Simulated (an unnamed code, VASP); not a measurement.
**Cross-check of TaS2 between VASP and the unnamed code**

One calculation is typed for both programs; each brings its own data sets. How far apart do they land? The cell is taken from a series of runs on this material, whose earlier steps may have relaxed, scaled, displaced or heated it; both programs get it as it stands.

Main program and level: unnamed code; plane waves, with VASP 6.6.1 beside it; PBEsol.

## (1) The structure

Symmetry: P-3m1, No. 164, trigonal system. Conventional cell: a = 3.319 Å, b = 3.319 Å, c = 5.941 Å, α = 90.00°, β = 90.00°, γ = 120.00°. Nearest to Ta lie 6 S at 2.46 Å. Nearest to S lie 3 Ta at 2.46 Å. Farther neighbours and most contacts between anions are not listed.

## (2) VASP: zone-centre phonons, PBEsol

Second derivatives magnify differences that forces hide, and they need a tight electronic threshold.

Lines of VASP's logs that name or quote its potential files are left out.

File INCAR:

```
SYSTEM = TaS2
PREC = Accurate
ENCUT = 500
EDIFF = 1E-08
NELM = 120
ISMEAR = 1
SIGMA = 0.2
LREAL = .FALSE.
ALGO = Normal
GGA = PS
NBANDS = 17
LASPH = .TRUE.
LORBIT = 11
LWAVE = .FALSE.
LCHARG = .FALSE.
ISIF = 2
IBRION = 8
GGA_COMPAT = .FALSE.
KPAR = 2
```

File POSCAR:

```
TaS2
1.0
    3.3185152985      0.0000000000      0.0000000000
   -1.6592576493      2.8739185513      0.0000000000
    0.0000000000      0.0000000000      5.9406936339
Ta S
1 2
Direct
    0.0000000000      0.0000000000      0.0000000000
    0.3333333333      0.6666666667      0.2592907766
    0.6666666667      0.3333333333      0.7407092234
```

File KPOINTS:

```
Automatic mesh
0
Gamma
18 18 10
0 0 0
```

Potentials, in the order of the species: Ta_pv and S (PBE family, release 64).

The run is started by

```sh
> mpirun -np 2 vasp_std
```

Numbers of over 12 decimals in the logs are rounded to 6 here.

Output:

```text
[banner, memory and clock lines left out]
running    2 mpi-ranks, on    1 nodes
 distrk:  each k-point on    1 cores,    2 groups
 distr:  one band on    1 cores,    1 groups

 POSCAR found type information on POSCAR TaS
 POSCAR found :  2 types and       3 ions
|                                                                             |
|               ----> ADVICE to this user running VASP <----                  |
|                                                                             |
|     You enforced a specific xc type in the INCAR file but a different       |
|     [... a line on the potential file left out ...]
|     I HOPE YOU KNOW WHAT YOU ARE DOING!                                     |
|                                                                             |

 LDA part: xc-table for (Slater+PW92), standard interpolation
 POSCAR, INCAR and KPOINTS ok, starting setup
 FFT: planning ... GRIDC
 FFT: planning ... GRID_SOFT
 FFT: planning ... GRID
 WAVECAR not read
 entering main loop
       N       E                     dE             d eps       ncg     rms          rms(c)
DAV:   1     0.144215662183E+03    0.14422E+03   -0.11372E+04 11228   0.119E+03
DAV:   2    -0.198010632947E+02   -0.16402E+03   -0.16120E+03 14603   0.294E+02
DAV:   3    -0.259492082667E+02   -0.61481E+01   -0.60915E+01 14796   0.547E+01
DAV:   4    -0.260176735423E+02   -0.68465E-01   -0.68418E-01 15099   0.626E+00
DAV:   5    -0.260187904283E+02   -0.11169E-02   -0.11167E-02 15418   0.780E-01    0.200E+01
DAV:   6    -0.247217773438E+02    0.12970E+01   -0.56612E+00 13262   0.148E+01    0.103E+01
DAV:   7    -0.245973475497E+02    0.12443E+00   -0.81549E-01 12830   0.511E+00    0.427E+00
DAV:   8    -0.245786407962E+02    0.18707E-01   -0.16004E-01 15064   0.256E+00    0.978E-01
DAV:   9    -0.245759678631E+02    0.26729E-02   -0.72308E-03 14152   0.635E-01    0.436E-01
DAV:  10    -0.245756471399E+02    0.32072E-03   -0.33603E-03 13272   0.368E-01    0.834E-02
DAV:  11    -0.245756585009E+02   -0.11361E-04   -0.29599E-04 12898   0.106E-01    0.361E-02
DAV:  12    -0.245756713056E+02   -0.12805E-04   -0.39766E-05 14048   0.473E-02    0.132E-02
DAV:  13    -0.245756701384E+02    0.11672E-05   -0.14304E-05 13916   0.252E-02    0.392E-03
DAV:  14    -0.245756702461E+02   -0.10769E-06   -0.10736E-06 14202   0.729E-03    0.274E-03
DAV:  15    -0.245756702202E+02    0.25881E-07   -0.96809E-08 14902   0.240E-03    0.101E-03
DAV:  16    -0.245756702170E+02    0.32635E-08   -0.55329E-09  9089   0.547E-04
   1 F= -.24575670E+02 E0= -.24575213E+02  d E =-.137265E-02
 Linear response reoptimize wavefunctions to high precision
DAV:   1    -0.245756702154E+02    0.15925E-08   -0.10467E-09 11005   0.247E-04
DAV:   2    -0.245756702154E+02    0.50022E-11   -0.82474E-11  6521   0.759E-05
 Linear response DOF=           4
 Linear response progress:
  Degree of freedom:   1/  4
       N       E                     dE             d eps       ncg     rms          rms(c)
RMM:   1    -0.149289504313E+00   -0.14929E+00    0.11242E+01 30251   0.267E+01
RMM:   2    -0.179350713424E+00   -0.30061E-01   -0.34921E-02 44892   0.156E+00    0.126E-01
RMM:   3    -0.178648724448E+00    0.70199E-03   -0.30409E-03 54839   0.303E-01    0.673E-02
RMM:   4    -0.177985043858E+00    0.66368E-03   -0.30458E-04 59862   0.112E-01    0.235E-02
RMM:   5    -0.177789344328E+00    0.19570E-03   -0.26222E-05 61297   0.295E-02    0.621E-03
RMM:   6    -0.177754127142E+00    0.35217E-04   -0.47478E-06 61815   0.969E-03    0.153E-03
RMM:   7    -0.177749637980E+00    0.44892E-05   -0.27895E-06 62701   0.391E-03    0.450E-04
RMM:   8    -0.177750409150E+00   -0.77117E-06   -0.12889E-06 62421   0.189E-03    0.968E-05
RMM:   9    -0.177751087812E+00   -0.67866E-06   -0.76005E-07 62230   0.998E-04    0.561E-05
RMM:  10    -0.177751510887E+00   -0.42307E-06   -0.28017E-07 63169   0.619E-04    0.357E-05
RMM:  11    -0.177752095087E+00   -0.58420E-06   -0.22141E-07 60251   0.440E-04    0.630E-06
RMM:  12    -0.177752012883E+00    0.82204E-07   -0.12266E-07 63202   0.314E-04    0.616E-06
RMM:  13    -0.177752053031E+00   -0.40148E-07   -0.88592E-08 65363   0.249E-04    0.519E-06
RMM:  14    -0.177752130644E+00   -0.77613E-07   -0.50782E-08 63245   0.212E-04    0.683E-07
RMM:  15    -0.177752127377E+00    0.32674E-08   -0.43298E-08 67593   0.185E-04    0.147E-06
 first order change of Fermi-energy  -0.44624E-04
 force on displaced ion       1 direction 1 :  -9.165   0.000   0.000
 Linear response progress:
  Degree of freedom:   2/  4
       N       E                     dE             d eps       ncg     rms          rms(c)
RMM:   1    -0.181511772874E+00   -0.18151E+00    0.12666E+01 11466   0.276E+01
RMM:   2    -0.213759429016E+00   -0.32248E-01   -0.43661E-02 17276   0.164E+00    0.178E-01
RMM:   3    -0.212663656176E+00    0.10958E-02   -0.55764E-03 20247   0.373E-01    0.109E-01
RMM:   4    -0.211974862196E+00    0.68879E-03   -0.53854E-04 22835   0.135E-01    0.616E-02
RMM:   5    -0.211678389390E+00    0.29647E-03   -0.62921E-05 23739   0.361E-02    0.270E-02
RMM:   6    -0.211557942471E+00    0.12045E-03   -0.82043E-06 22151   0.137E-02    0.244E-03
RMM:   7    -0.211584397612E+00   -0.26455E-04   -0.11855E-06 22726   0.510E-03    0.117E-03
RMM:   8    -0.211584909280E+00   -0.51167E-06   -0.93551E-07 23320   0.216E-03    0.349E-04
RMM:   9    -0.211585171201E+00   -0.26192E-06   -0.14243E-06 23672   0.123E-03    0.116E-04
RMM:  10    -0.211585398238E+00   -0.22704E-06   -0.36061E-06 23599   0.663E-04    0.541E-05
RMM:  11    -0.211585541167E+00   -0.14293E-06   -0.13371E-06 23763   0.464E-04    0.439E-05
RMM:  12    -0.211585552529E+00   -0.11362E-07   -0.44122E-07 24670   0.323E-04    0.841E-06
RMM:  13    -0.211585540874E+00    0.11655E-07   -0.35716E-07 25591   0.259E-04    0.467E-06
RMM:  14    -0.211585551829E+00   -0.10956E-07   -0.15249E-07 25912   0.226E-04    0.298E-06
RMM:  15    -0.211585581209E+00   -0.29380E-07   -0.14700E-07 25930   0.209E-04    0.114E-06
RMM:  16    -0.211585586150E+00   -0.49400E-08   -0.85377E-08 26143   0.196E-04    0.835E-07
 first order change of Fermi-energy   0.14844E-03
 force on displaced ion       1 direction 3 :  -0.000   0.000 -24.552
 Linear response progress:
  Degree of freedom:   3/  4
       N       E                     dE             d eps       ncg     rms          rms(c)
RMM:   1    -0.973487760198E-01   -0.97349E-01    0.17313E-02135492   0.199E+00
RMM:   2    -0.974127643226E-01   -0.63988E-04   -0.26445E-03 92756   0.351E-01    0.119E-01
RMM:   3    -0.976940498902E-01   -0.28129E-03   -0.27892E-04101983   0.946E-02    0.625E-02
RMM:   4    -0.980446663974E-01   -0.35062E-03   -0.12292E-04 94222   0.575E-02    0.165E-02
RMM:   5    -0.980283256840E-01    0.16341E-04   -0.88272E-06105509   0.176E-02    0.493E-03
RMM:   6    -0.980181404915E-01    0.10185E-04   -0.70088E-07106501   0.375E-03    0.213E-03
RMM:   7    -0.980243117199E-01   -0.61712E-05   -0.17288E-07105511   0.150E-03    0.280E-04
RMM:   8    -0.980239350184E-01    0.37670E-06    0.65183E-08112097   0.468E-04    0.114E-04
RMM:   9    -0.980233687661E-01    0.56625E-06   -0.71208E-08111565   0.235E-04    0.208E-05
RMM:  10    -0.980234578600E-01   -0.89094E-07   -0.48165E-08112834   0.171E-04    0.150E-05
RMM:  11    -0.980234631283E-01   -0.52683E-08    0.10462E-07118599   0.157E-04    0.831E-06
RMM:  12    -0.980234578811E-01    0.52471E-08    0.11078E-07116258   0.153E-04    0.167E-06
RMM:  13    -0.980234614294E-01   -0.35483E-08    0.13081E-07102434   0.151E-04    0.103E-06
RMM:  14    -0.980234614531E-01   -0.23679E-10    0.14689E-07 94617   0.151E-04    0.114E-07
RMM:  15    -0.980234617812E-01   -0.32806E-09    0.14604E-07 90523   0.151E-04    0.123E-07
RMM:  16    -0.980234618301E-01   -0.48977E-10    0.15406E-07 89878   0.151E-04    0.884E-08
 first order change of Fermi-energy   0.20645E-04
 force on displaced ion       2 direction 1 :  -6.470   0.000   0.000
 Linear response progress:
  Degree of freedom:   4/  4
       N       E                     dE             d eps       ncg     rms          rms(c)
RMM:   1    -0.130531084861E+00   -0.13053E+00    0.33402E-02 27183   0.208E+00
RMM:   2    -0.128637061924E+00    0.18940E-02   -0.32223E-03 19871   0.374E-01    0.271E-01
RMM:   3    -0.128749549405E+00   -0.11249E-03   -0.41717E-04 20008   0.115E-01    0.163E-01
RMM:   4    -0.128884572961E+00   -0.13502E-03   -0.91006E-05 20020   0.497E-02    0.722E-02
RMM:   5    -0.128996155652E+00   -0.11158E-03   -0.22945E-05 19560   0.282E-02    0.127E-02
RMM:   6    -0.128978544644E+00    0.17611E-04   -0.22778E-06 21070   0.988E-03    0.409E-03
RMM:   7    -0.128967351330E+00    0.11193E-04   -0.12353E-07 20244   0.342E-03    0.163E-03
RMM:   8    -0.128973512647E+00   -0.61613E-05   -0.20877E-07 20335   0.136E-03    0.421E-04
RMM:   9    -0.128973025352E+00    0.48729E-06    0.81264E-08 22464   0.550E-04    0.153E-04
RMM:  10    -0.128972567377E+00    0.45798E-06   -0.23661E-07 21326   0.304E-04    0.270E-05
RMM:  11    -0.128972696384E+00   -0.12901E-06   -0.30111E-07 23502   0.194E-04    0.231E-05
RMM:  12    -0.128972714845E+00   -0.18461E-07   -0.20004E-07 23017   0.163E-04    0.101E-05
RMM:  13    -0.128972741251E+00   -0.26406E-07   -0.30526E-07 23108   0.158E-04    0.354E-06
RMM:  14    -0.128972733660E+00    0.75911E-08   -0.35458E-07 23342   0.153E-04    0.110E-06
RMM:  15    -0.128972736340E+00   -0.26804E-08   -0.39102E-07 21046   0.152E-04    0.291E-07
RMM:  16    -0.128972737188E+00   -0.84731E-09   -0.39958E-07 18919   0.151E-04    0.172E-07
RMM:  17    -0.128972737015E+00    0.17251E-09   -0.39531E-07 18469   0.151E-04    0.753E-08
 first order change of Fermi-energy  -0.28920E+00
 force on displaced ion       2 direction 3 :   0.000   0.000 -14.267
 Linear response finished
```

From OUTCAR (step 2):

```text
ion  position               nearest neighbor table
   1  0.000  0.000  0.000-   2 2.46   3 2.46   2 2.46   3 2.46   3 2.46   2 2.46
   2  0.333  0.667  0.259-   1 2.46   1 2.46   1 2.46
   3  0.667  0.333  0.741-   1 2.46   1 2.46   1 2.46

  LATTYP: Found a hexagonal cell.
 ALAT       =     3.3185152985
 C/A-ratio  =     1.7901661133

 Subroutine GETGRP returns: Found 12 space group operations
 (whereof 12 operations were pure point group operations)

The static configuration has the point symmetry D_3d.

 Found    330 irreducible k-points:

   k-points           NKPTS =    330   k-points in BZ     NKDIM =    330   number of bands    NBANDS=     17

   dimension x,y,z NGX =    24 NGY =   24 NGZ =   48
   dimension x,y,z NGXF=    48 NGYF=   48 NGZF=   96

   ENCUT  =  500.0 eV  36.75 Ry    6.06 a.u.   6.05  6.05 10.83*2*pi/ulx,y,z

   NELECT =      23.0000    total number of electrons

 k-points in reciprocal lattice and weights: Automatic mesh
   0.00000000  0.00000000  0.00000000       0.000
   0.05555556 -0.00000000  0.00000000       0.002
   0.11111111 -0.00000000  0.00000000       0.002
   0.16666667  0.00000000  0.00000000       0.002
   0.22222222 -0.00000000  0.00000000       0.002
   0.27777778 -0.00000000  0.00000000       0.002
   0.33333333  0.00000000  0.00000000       0.002
   0.38888889 -0.00000000  0.00000000       0.002
   0.44444444 -0.00000000  0.00000000       0.002
[...]
0.33333333  0.27777778  0.50000000       0.004
   0.33333333  0.33333333  0.50000000       0.001

 average (electrostatic) potential at core
       1 -37.6943       2 -86.2907       3 -86.2907

  Total        0.0302045      0.0302045      0.0548670     -0.0000000     -0.0000000      0.0000000
  in kB        0.8541345      0.8541345      1.5515526     -0.0000000     -0.0000000      0.0000000
  external PRESSURE =       1.0866072 kB  Pullay stress =       0.0000000 kB

  energy-cutoff  :      500.00
  volume of cell :       56.66
      direct lattice vectors                 reciprocal lattice vectors
     3.318515298  0.000000000  0.000000000     0.301339578  0.173978487  0.000000000
    -1.659257649  2.873918551  0.000000000     0.000000000  0.347956973  0.000000000
     0.000000000  0.000000000  5.940693634     0.000000000  0.000000000  0.168330512

 POSITION                                       TOTAL-FORCE (eV/Angst)
 -----------------------------------------------------------------------------------
      0.00000      0.00000      0.00000        -0.000000      0.000000      0.000000
     -0.00000      1.91595      1.54037         0.000000      0.000000      0.019088
      1.65926      0.95797      4.40033         0.000000     -0.000000     -0.019088
 -----------------------------------------------------------------------------------
    total drift:                               -0.000000      0.000000     -0.000000

 Eigenvectors and eigenvalues of the dynamical matrix
 ----------------------------------------------------

   1 f  =   11.255619 THz    70.721138 2PiTHz  375.447025 cm-1    46.549477 meV
             X         Y         Z           dx          dy          dz
      0.000000  0.000000  0.000000     0.000000   -0.000000   -0.511619
     -0.000000  1.915946  1.540367     0.000000   -0.000000    0.607555
      1.659258  0.957973  4.400327    -0.000000    0.000000    0.607555

   2 f  =   11.133573 THz    69.954301 2PiTHz  371.376014 cm-1    46.044737 meV
             X         Y         Z           dx          dy          dz
      0.000000  0.000000  0.000000     0.000000   -0.000000    0.000000
     -0.000000  1.915946  1.540367     0.000000   -0.000000    0.707107
      1.659258  0.957973  4.400327    -0.000000    0.000000   -0.707107

   3 f  =    7.983469 THz    50.161615 2PiTHz  266.299860 cm-1    33.016960 meV
             X         Y         Z           dx          dy          dz
      0.000000  0.000000  0.000000    -0.000000    0.000000    0.000000
     -0.000000  1.915946  1.540367     0.650914   -0.276243   -0.000000
      1.659258  0.957973  4.400327    -0.650914    0.276243   -0.000000

   4 f  =    7.983469 THz    50.161615 2PiTHz  266.299860 cm-1    33.016960 meV
             X         Y         Z           dx          dy          dz
      0.000000  0.000000  0.000000    -0.000000   -0.000000    0.000000
     -0.000000  1.915946  1.540367    -0.276243   -0.650914   -0.000000
      1.659258  0.957973  4.400327     0.276243    0.650914   -0.000000

   5 f  =    6.875761 THz    43.201682 2PiTHz  229.350710 cm-1    28.435851 meV
             X         Y         Z           dx          dy          dz
      0.000000  0.000000  0.000000    -0.471034    0.199898   -0.000000
     -0.000000  1.915946  1.540367     0.559246   -0.237334    0.000000
      1.659258  0.957973  4.400327     0.559246   -0.237334    0.000000

   6 f  =    6.875761 THz    43.201682 2PiTHz  229.350710 cm-1    28.435851 meV
             X         Y         Z           dx          dy          dz
      0.000000  0.000000  0.000000    -0.199898   -0.471034   -0.000000
     -0.000000  1.915946  1.540367     0.237334    0.559246   -0.000000
      1.659258  0.957973  4.400327     0.237334    0.559246   -0.000000

   7 f/i=    0.000975 THz     0.006125 2PiTHz    0.032515 cm-1     0.004031 meV
             X         Y         Z           dx          dy          dz
      0.000000  0.000000  0.000000     0.000000    0.000000   -0.859212
     -0.000000  1.915946  1.540367     0.000000    0.000000   -0.361769
      1.659258  0.957973  4.400327     0.000000    0.000000   -0.361769

   8 f/i=    0.001206 THz     0.007575 2PiTHz    0.040213 cm-1     0.004986 meV
             X         Y         Z           dx          dy          dz
      0.000000  0.000000  0.000000    -0.066700   -0.856574   -0.000000
     -0.000000  1.915946  1.540367    -0.028089   -0.360731   -0.000000
      1.659258  0.957973  4.400327    -0.028089   -0.360731   -0.000000

   9 f/i=    0.001206 THz     0.007575 2PiTHz    0.040213 cm-1     0.004986 meV
             X         Y         Z           dx          dy          dz
      0.000000  0.000000  0.000000    -0.856574    0.066700    0.000000
     -0.000000  1.915946  1.540367    -0.360731    0.028089    0.000000
      1.659258  0.957973  4.400327    -0.360731    0.028089    0.000000

 ELASTIC MODULI CONTR FROM IONIC RELAXATION (kBar)
 Direction    XX          YY          ZZ          XY          YZ          ZX
 --------------------------------------------------------------------------------
 XX        -643.8393   -318.5248   -976.8918      0.0000    420.0288     -0.0000
 YY        -318.5248   -643.8393   -976.8918      0.0000   -420.0288      0.0000
 ZZ        -976.8918   -976.8918  -1983.2775      0.0000     -0.0000      0.0000
 XY           0.0000      0.0000      0.0000   -162.6572      0.0000    386.4914
 YZ         420.0288   -420.0288     -0.0000      0.0000  -1084.6379      0.0000
 ZX          -0.0000      0.0000      0.0000    386.4914      0.0000   -918.3457
 --------------------------------------------------------------------------------
```

(Part 1 of 2 ends here.)

[Lines on the potential files, build, host, timing and source positions are cut from VASP's logs without a mark.]

[Logs are printed without paths, hosts, clocks, repeated set-up lines and the standing remarks that a program may print on its own settings, such as how far it seeks lower states.]

[Hosts, paths, dates, database ids (printed as entryN), source tags and the programs' standing remarks are cut or masked in the printed files.]

[VASP runs that did not converge can be left out without a line of their own.]
